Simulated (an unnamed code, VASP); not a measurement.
# GaN in two plane-wave programs, part 3 of 3

Wanted: the spread between two codes on one cell, functional and k mesh. The cell is taken from a series of runs on this material, whose earlier steps may have relaxed, scaled, displaced or heated it; both programs get it as it stands.

VASP 6.6.1 and the unnamed code.

So far: Set-up; VASP: zone-centre phonons, LDA.

### 3. The unnamed code: zone-centre phonons, LDA

Level of this step: the unnamed code beside VASP: Kohn-Sham DFT, plane waves, LDA (unnamed code).

The unnamed code runs on its PAW soft_1 files.

The same cell, functional (in two slightly different forms) and mesh now go to the unnamed code, which takes its cutoff from its data sets.

Input file input.yaml:

```yaml
crystal:
  lattice:
    - [3.1932531014, 0.0, 0.0]
    - [-1.5966265507, 2.7654383065, 0.0]
    - [0.0, 0.0, 5.2054976496]
  atoms:
    - { symbol: "N", position: [0.3333333333, 0.6666666667, 0.3757787936] }
    - { symbol: "N", position: [0.6666666667, 0.3333333333, 0.8757787936] }
    - { symbol: Ga, position: [0.3333333333, 0.6666666667, -0.0007787936] }
    - { symbol: Ga, position: [0.6666666667, 0.3333333333, 0.4992212064] }
kpoints:
  mp_grid: { grid: [15, 15, 8] }
hamiltonian:
  xc: lda
  pseudopotentials: { kind: paw, paw: { folder: soft_1 }, xc_functional: pbe }
scf:
  occupations: { method: fixed }
output:
  eigenvalues: true
phonons:
  method: dfpt
  dielectric: true
  rigid_motions: translations
```

Started as:

```bash
$ dft run input.yaml --threads 8 --pin off --max-ram 16384MiB --backend cpu --events-out ev --progress --plain --runs-dir out
```

Numbers of over 12 decimals in the logs are rounded to 6 here.

The program printed:

```text
Engine: dft, aarch64-unknown-linux-gnu
Pseudopotentials: kind: paw
Pseudopotential: N, paw, valence charge 5, recommended cutoff 420 eV (normal), soft_1/N.paw
Pseudopotential: Ga, paw, valence charge 13, recommended cutoff 420 eV (normal), soft_1/Ga.paw
Functional definition: SPW92
  exchange = slater_x
  correlation = pw_c
Crystal: 4 atoms, lattice volume = 45.968 Å³
Basis set: ecut = 420 eV, 917 PW (Γ), exchange–correlation on 48×48×72 points (8 copies of the dense FFT grid, shifted against one another)
Bands: 22, of which v1, the nominal top of the filled ones, is band 18 counted from 1 (17 counted from 0)
Symmetry: 12 space group operations
k-points: 488 of 1800 (irreducible under 2 space group operations, time reversal used)
Non-local potential: N, projectors of the file, l = 0: 2, l = 1: 2, l = 2: 1
Non-local potential: Ga, projectors of the file, l = 0: 2, l = 1: 2, l = 2: 3, l = 3: 1
PAW form: soft (Blöchl's): semilocal exchange-correlation on the pseudo side does not see the compensation charge
PAW frozen core: N, regenerated for the run's functional, and the local potential with it (the file was generated under x = pbe(κ = 0.804, μ = 0.219515), c = pbe(β = 0.066725))
PAW frozen core: Ga, regenerated for the run's functional, and the local potential with it (the file was generated under x = pbe(κ = 0.804, μ = 0.219515), c = pbe(β = 0.066725))
PAW one-centre angular grid: N, 110 points (default); XC on 64 Gauss nodes
PAW one-centre angular grid: Ga, 590 points (default); XC on 64 Gauss nodes
Initial density: superposition of atomic densities (chi_scale 0.1, normalization cell, long waves kept (reshape's long-wave potential 0.00 eV rms))
Initial wavefunctions: pseudopotential atomic-orbital guess
Functional: x = slater, c = lda
SCF iter   1: F=—  HF=-8165.358515 eV  |F-HF|=—  |Δ(HF+E_count)|=         —  Δρ=1.02e-1  dr2=4.14e0  ethr=3.10e-3  ⟨swp⟩=4.0  Hψ=37845  notcnv=0  defer=56
preconditioner: auto → Resta (q_TF=auto, 2.619 Å⁻¹)  ε∞=4.8  [insulator: Δε(μ)=2.699 eV  Ē_g=16.798 eV  n_scr=22 (ndim 8)  ℏωp=32.9 eV  f_vac=0.000  ε∞_Penn≈4.8]
SCF iter   2: F=—  HF=-8164.313901 eV  |F-HF|=—  |Δ(HF+E_count)|=    1.04e0  Δρ=4.40e-2  dr2=4.82e-1  ethr=3.10e-3  ⟨swp⟩=2.1  Hψ=19752  notcnv=0  defer=315
SCF iter   3: F=—  HF=-8164.190616 eV  |F-HF|=—  |Δ(HF+E_count)|=   1.23e-1  Δρ=1.65e-2  dr2=9.76e-2  ethr=1.34e-3  ⟨swp⟩=2.0  Hψ=11751  notcnv=0  defer=969
SCF iter   4: F=—  HF=-8164.157729 eV  |F-HF|=—  |Δ(HF+E_count)|=   3.29e-2  Δρ=2.72e-3  dr2=4.23e-3  ethr=2.71e-4  ⟨swp⟩=3.0  Hψ=20331  notcnv=0  defer=972
SCF iter   5: F=—  HF=-8164.156252 eV  |F-HF|=—  |Δ(HF+E_count)|=   1.48e-3  Δρ=2.41e-3  dr2=1.46e-3  ethr=1.18e-5  ⟨swp⟩=2.0  Hψ=20461  notcnv=0  defer=972
SCF iter   6: F=—  HF=-8164.156432 eV  |F-HF|=—  |Δ(HF+E_count)|=   1.80e-4  Δρ=7.81e-4  dr2=1.90e-4  ethr=4.07e-6  ⟨swp⟩=2.6  Hψ=16903  notcnv=0  defer=970
SCF iter   7: F=—  HF=-8164.156436 eV  |F-HF|=—  |Δ(HF+E_count)|=   3.38e-6  Δρ=1.49e-4  dr2=8.89e-6  ethr=5.28e-7  ⟨swp⟩=2.1  Hψ=16212  notcnv=0
SCF iter   8: F=—  HF=-8164.156436 eV  |F-HF|=—  |Δ(HF+E_count)|=   4.71e-7  Δρ=1.63e-5  dr2=9.58e-8  ethr=2.47e-8  ⟨swp⟩=2.1  Hψ=18547  notcnv=0
SCF iter   9: F=—  HF=-8164.156436 eV  |F-HF|=—  |Δ(HF+E_count)|=   3.12e-7  Δρ=1.80e-6  dr2=1.21e-9  ethr=2.66e-10  ⟨swp⟩=2.8  Hψ=19401  notcnv=0
SCF iter  10: F=-8164.156436 eV  HF=-8164.156436 eV  |F-HF|=4.55e-12  |Δ(HF+E_count)|=  1.17e-10  Δρ=2.36e-7  dr2=2.24e-11  ethr=1.00e-12  ⟨swp⟩=5.8  Hψ=49898  notcnv=0
SCF 1 converged in 10 iterations: F = -8164.156436 eV  dr2 = 2.24e-11
  greatest PAW one-centre occupation: 0.996 electrons in one spin orbital (limit 2), on the Ga atom at site 3 (counted from 0), in its partial waves of l = 2
NSCF: frozen V_eff on 4 k-points
DFPT response loops at Γ: preconditioner auto → Resta (q_TF=auto, 2.619 Å⁻¹)  ε∞=5.7 (no band partly filled); β = 1.00, the filter's whole step (`scf.mixing.beta` (0.50) is not read by the response loops at its default; to damp them type it under 1.00, their step now; it binds the ground state too); Broyden in place of MSR1
── the response to a field inside a basis, on 16×16×8 k-points: an SCF that follows is theirs, and a resumed run solves both again ──
Bands: 19, of which v1, the nominal top of the filled ones, is band 18 counted from 1 (17 counted from 0)
k-points: 288 of 2048 (irreducible under 4 space group operations, time reversal used)
Initial density: handed on by an earlier stage of this run
Initial wavefunctions: pseudopotential atomic-orbital guess (no wavefunctions were taken with the density)
Eigensolver: Dense (288 Hₖ)
SCF iter   1: F=—  HF=-8164.155837 eV  |F-HF|=—  |Δ(HF+E_count)|=         —  Δρ=3.71e-4  dr2=1.43e-5  ethr=1.00e-1
preconditioner: auto → Resta (q_TF=auto, 2.619 Å⁻¹)  ε∞=5.9  [insulator: Δε(μ)=2.110 eV  Ē_g=14.771 eV  n_scr=22 (ndim 8)  ℏωp=32.9 eV  f_vac=0.008  ε∞_Penn≈5.9]
SCF iter   2: F=—  HF=-8164.155836 eV  |F-HF|=—  |Δ(HF+E_count)|=   1.43e-6  Δρ=2.44e-4  dr2=9.59e-6  ethr=3.97e-8
SCF iter   3: F=—  HF=-8164.155835 eV  |F-HF|=—  |Δ(HF+E_count)|=   7.23e-7  Δρ=4.33e-5  dr2=2.91e-7  ethr=2.67e-8
SCF iter   4: F=-8164.155834 eV  HF=-8164.155834 eV  |F-HF|=4.62e-8  |Δ(HF+E_count)|=   1.20e-6  Δρ=9.00e-6  dr2=2.18e-8  ethr=8.09e-10
SCF 1 converged in 4 iterations: F = -8164.155834 eV  dr2 = 2.18e-8
DFPT response loops at Γ: preconditioner auto → Resta (q_TF=auto, 2.619 Å⁻¹)  ε∞=5.3 (no band partly filled); β = 1.00, the filter's whole step (`scf.mixing.beta` (0.50) is not read by the response loops at its default; to damp them type it under 1.00, their step now; it binds the ground state too); Broyden in place of MSR1
WARN: field response: ε∞ stands inside a basis, on 16×16×8 points; the force constants stand on the 15×15×8 k-mesh, whose period is 13.43 times the interband length at k = (0.0000, 0.0000, 0.0000), direct gap 1.871 eV, under 14: take them and everything formed from them as unconverged, and compare with a denser kpoints.mp_grid
SCF converged after 10 iterations
Free energy (F): -8164.156436 eV
Harris-Foulkes:  -8164.156436 eV  (|F-HF|=4.55e-12)
Internal energy: -8164.156436 eV  (E = F + TS)
E sigma→0 (E₀):  -8164.156436 eV
Fermi energy:    9.222198 eV
--- Per-component energies (eV) ---
  E_band       = -28.382042
  E_kinetic    = 480.432292
  E_local      = -2848.870007  (includes V_loc(G=0)·N_el)
  E_nonlocal   = -103.836313
  E_hartree    = 1792.464276
  E_xc         = -242.491308
  E_vxc        = -261.347244  (∫ρ·V_xc dr)
  E_paw        = -4078.468734  (= ΣΔE_a)
  E_vpaw       = -879.690828  (= ΣTr[D̂ρ^β])
  E_aug_tail   = 0.001450  (compensation charges beyond the density's cutoff)
  E_ewald      = -3167.005142
  E_core_change = 3.617051  (= ΣΔE_core)
  E_smearing   = -0.000000  (= −TS)
  E_closure    = 0.000000  (closes the sum)
  Σ components = -8164.156436   (vs F -8164.156436, Δ=0.00e0)
--- Band table (eV; the first three rows and the last of 488) ---
  k-point 0: bands = [... 14 lower, 8.1877, 9.1758, 9.2222, 9.2222, 11.0928, 13.3381, 18.2180, 18.9120]
  k-point 1: bands = [... 14 lower, 8.2254, 8.6712, 9.1806, 9.1806, 11.5235, 13.3715, 18.1070, 18.9308]
  k-point 2: bands = [... 14 lower, 8.3327, 8.3327, 9.0637, 9.0637, 12.2744, 13.4506, 17.8298, 18.5276]
  k-point 487: bands = [... 14 lower, 5.2438, 5.5767, 7.2679, 7.6533, 14.9638, 15.3787, 16.4215, 17.0897]
--- Phonons (Γ-DFPT): 4 representative perturbations + reference, on 488 of 1800 k-points (Σ response iterations 14) ---
  k mesh reduced under 2 symmetry operations, with k and −k counted as one. Each operation leaves every solved perturbation unchanged. A smaller set is not considered because the run solves the response to a homogeneous field
  ASR residual: 7.347e-5 → 0.000e0 eV/Å²; symmetrization residual: 9.543e-6 eV/Å²
  ASR residual per site (eV/Å²): 4.14e-5 4.14e-5 7.35e-5 7.35e-5
  Γ frequencies (cm⁻¹): 0.00 0.00 0.00 141.47 141.47 322.23 505.66 528.64 528.64 534.97 534.97 663.08
  ε∞ (high-frequency dielectric tensor):
        5.823336     0.000000     0.000000
        0.000000     5.823336     0.000000
        0.000000     0.000000     6.002704
  ε⁰ (static dielectric tensor: ions relaxed, cell fixed):
       10.275835     0.000000    -0.000000
        0.000000    10.275835     0.000000
       -0.000000     0.000000    11.405051
  ε⁰ − ε∞ (ionic part):
        4.452498     0.000000    -0.000000
        0.000000     4.452498     0.000000
       -0.000000     0.000000     5.402347
  softest optical mode at Γ: 141.47 cm⁻¹; the repairs (sum rule, projections) moved no ω² at Γ by more than (1.74 cm⁻¹)²
  Born effective charges Z* (e; rows j = field, columns β = displacement):
    site 0:
        -2.60369    0.00000    0.00000
        -0.00000   -2.60369    0.00000
        -0.00000   -0.00000   -2.74332
    site 1:
        -2.60369   -0.00000    0.00000
         0.00000   -2.60369   -0.00000
         0.00000    0.00000   -2.74332
    site 2:
         2.60369   -0.00000   -0.00000
        -0.00000    2.60369   -0.00000
         0.00000    0.00000    2.74332
    site 3:
         2.60369   -0.00000   -0.00000
        -0.00000    2.60369   -0.00000
         0.00000   -0.00000    2.74332
  Z* charge neutrality: 1.284e-3 e pre-enforcement
  solved inside a basis spanned on kpoints, on 16×16×8 k-points, its susceptibility summed on 22×22×12: ε∞ is read to err by 1.7e-2, Z* by 1.4e-2 e (field_mesh: kpoints solves on kpoints); Z* is corrected for what the basis lacks
  optical modes at Γ without the LO–TO term, one row a degenerate level:
      ω (cm⁻¹)  modes    IR ((D/Å)²/amu)
        141.47      2             0.0000
        322.23      1             0.0000
        505.66      1            29.7718
[...]
optical modes at Γ + LO–TO along q̂ = [1.0000, 0.0000, 0.0000]:
      ω (cm⁻¹)  modes    IR ((D/Å)²/amu)
[...]
optical modes at Γ + LO–TO along q̂ = [0.0000, 1.0000, 0.0000]:
      ω (cm⁻¹)  modes    IR ((D/Å)²/amu)
[...]
663.08      1             0.0000
        702.24      1            26.8183
  optical modes at Γ + LO–TO along q̂ = [0.0000, 0.0000, 1.0000]:
      ω (cm⁻¹)  modes    IR ((D/Å)²/amu)
        141.47      2             0.0000
        322.23      1             0.0000
        528.64      2            53.6366
        534.97      2             0.0000
        663.08      1             0.0000
        697.01      1            29.7718
```

It took 76 s on 8 threads of Arm Neoverse V2, shared host; peak memory 2.5 GiB.

Reading the cycles: dr2 is the Hartree energy of the density residual (eV), the measure of convergence; HF is the Harris–Foulkes estimate of the energy, which meets the free energy F at convergence.

### 4. Differences

Known differences besides the potentials themselves: the two LDA forms differ slightly; fixed occupations in the unnamed code, narrow Gaussian smearing in VASP; VASP's response is taken on the typed mesh, the unnamed code refines its own for the field response alone; the cutoff is 420 eV in the unnamed code and 600 eV in VASP; VASP's log shows a relativistic correction to its local exchange, the unnamed code's none; VASP's log repeats an internal error in its field response. Total energies have different zeros and are not compared.

Compared:

```
                                     quantity  unnamed  VASP  difference
                                        ε∞ xx    5.82   5.77     +0.97 %
                                        ε∞ yy    5.82   5.77     +0.97 %
                                        ε∞ zz    6.00   5.95     +0.90 %
 Born charge of N1 (mean of the diagonal) (e)   -2.65  -2.64       -0.01
Born charge of Ga3 (mean of the diagonal) (e)    2.65   2.64       +0.01
                   optical mode 1 to 2 (cm⁻¹)   141.5  141.2     +0.18 %
                        optical mode 3 (cm⁻¹)   322.2  325.1     -0.88 %
                        optical mode 4 (cm⁻¹)   505.7  510.5     -0.94 %
                   optical mode 5 to 6 (cm⁻¹)   528.6  533.8     -0.97 %
                   optical mode 7 to 8 (cm⁻¹)   535.0  540.1     -0.96 %
                        optical mode 9 (cm⁻¹)   663.1  667.2     -0.62 %
```

Modes are paired by rising frequency, not by their patterns, so a pair may set unlike modes beside each other; they are those without the splitting of longitudinal modes.

### 5. Summary of results

| Item | Value |
| --- | --- |
| r.m.s. difference of the optical zone-centre modes, each program's sorted by frequency (zone-centre phonons, LDA) | 4.2 cm⁻¹ |
| difference in ε∞ xx (zone-centre phonons, LDA) | +1.0 % |

In words: The r.m.s. difference of the optical zone-centre modes, each program's sorted by frequency is 4.2 cm⁻¹ (zone-centre phonons, LDA). Among the rows given in per cent, the largest difference of the zone-centre phonons, LDA pair is in ε∞ xx, +1.0 %. Such differences can come from data sets, numerical settings and the points named under the comparisons, not from the functional's error against experiment.

[Lines on the potential files, build, host, timing and source positions are cut from VASP's logs without a mark.]

[Logs are printed without paths, hosts, clocks, repeated set-up lines and the standing remarks that a program may print on its own settings, such as how far it seeks lower states.]

[Hosts, paths, dates, database ids (printed as entryN), source tags and the programs' standing remarks are cut or masked in the printed files.]

[VASP runs that did not converge can be left out without a line of their own.]
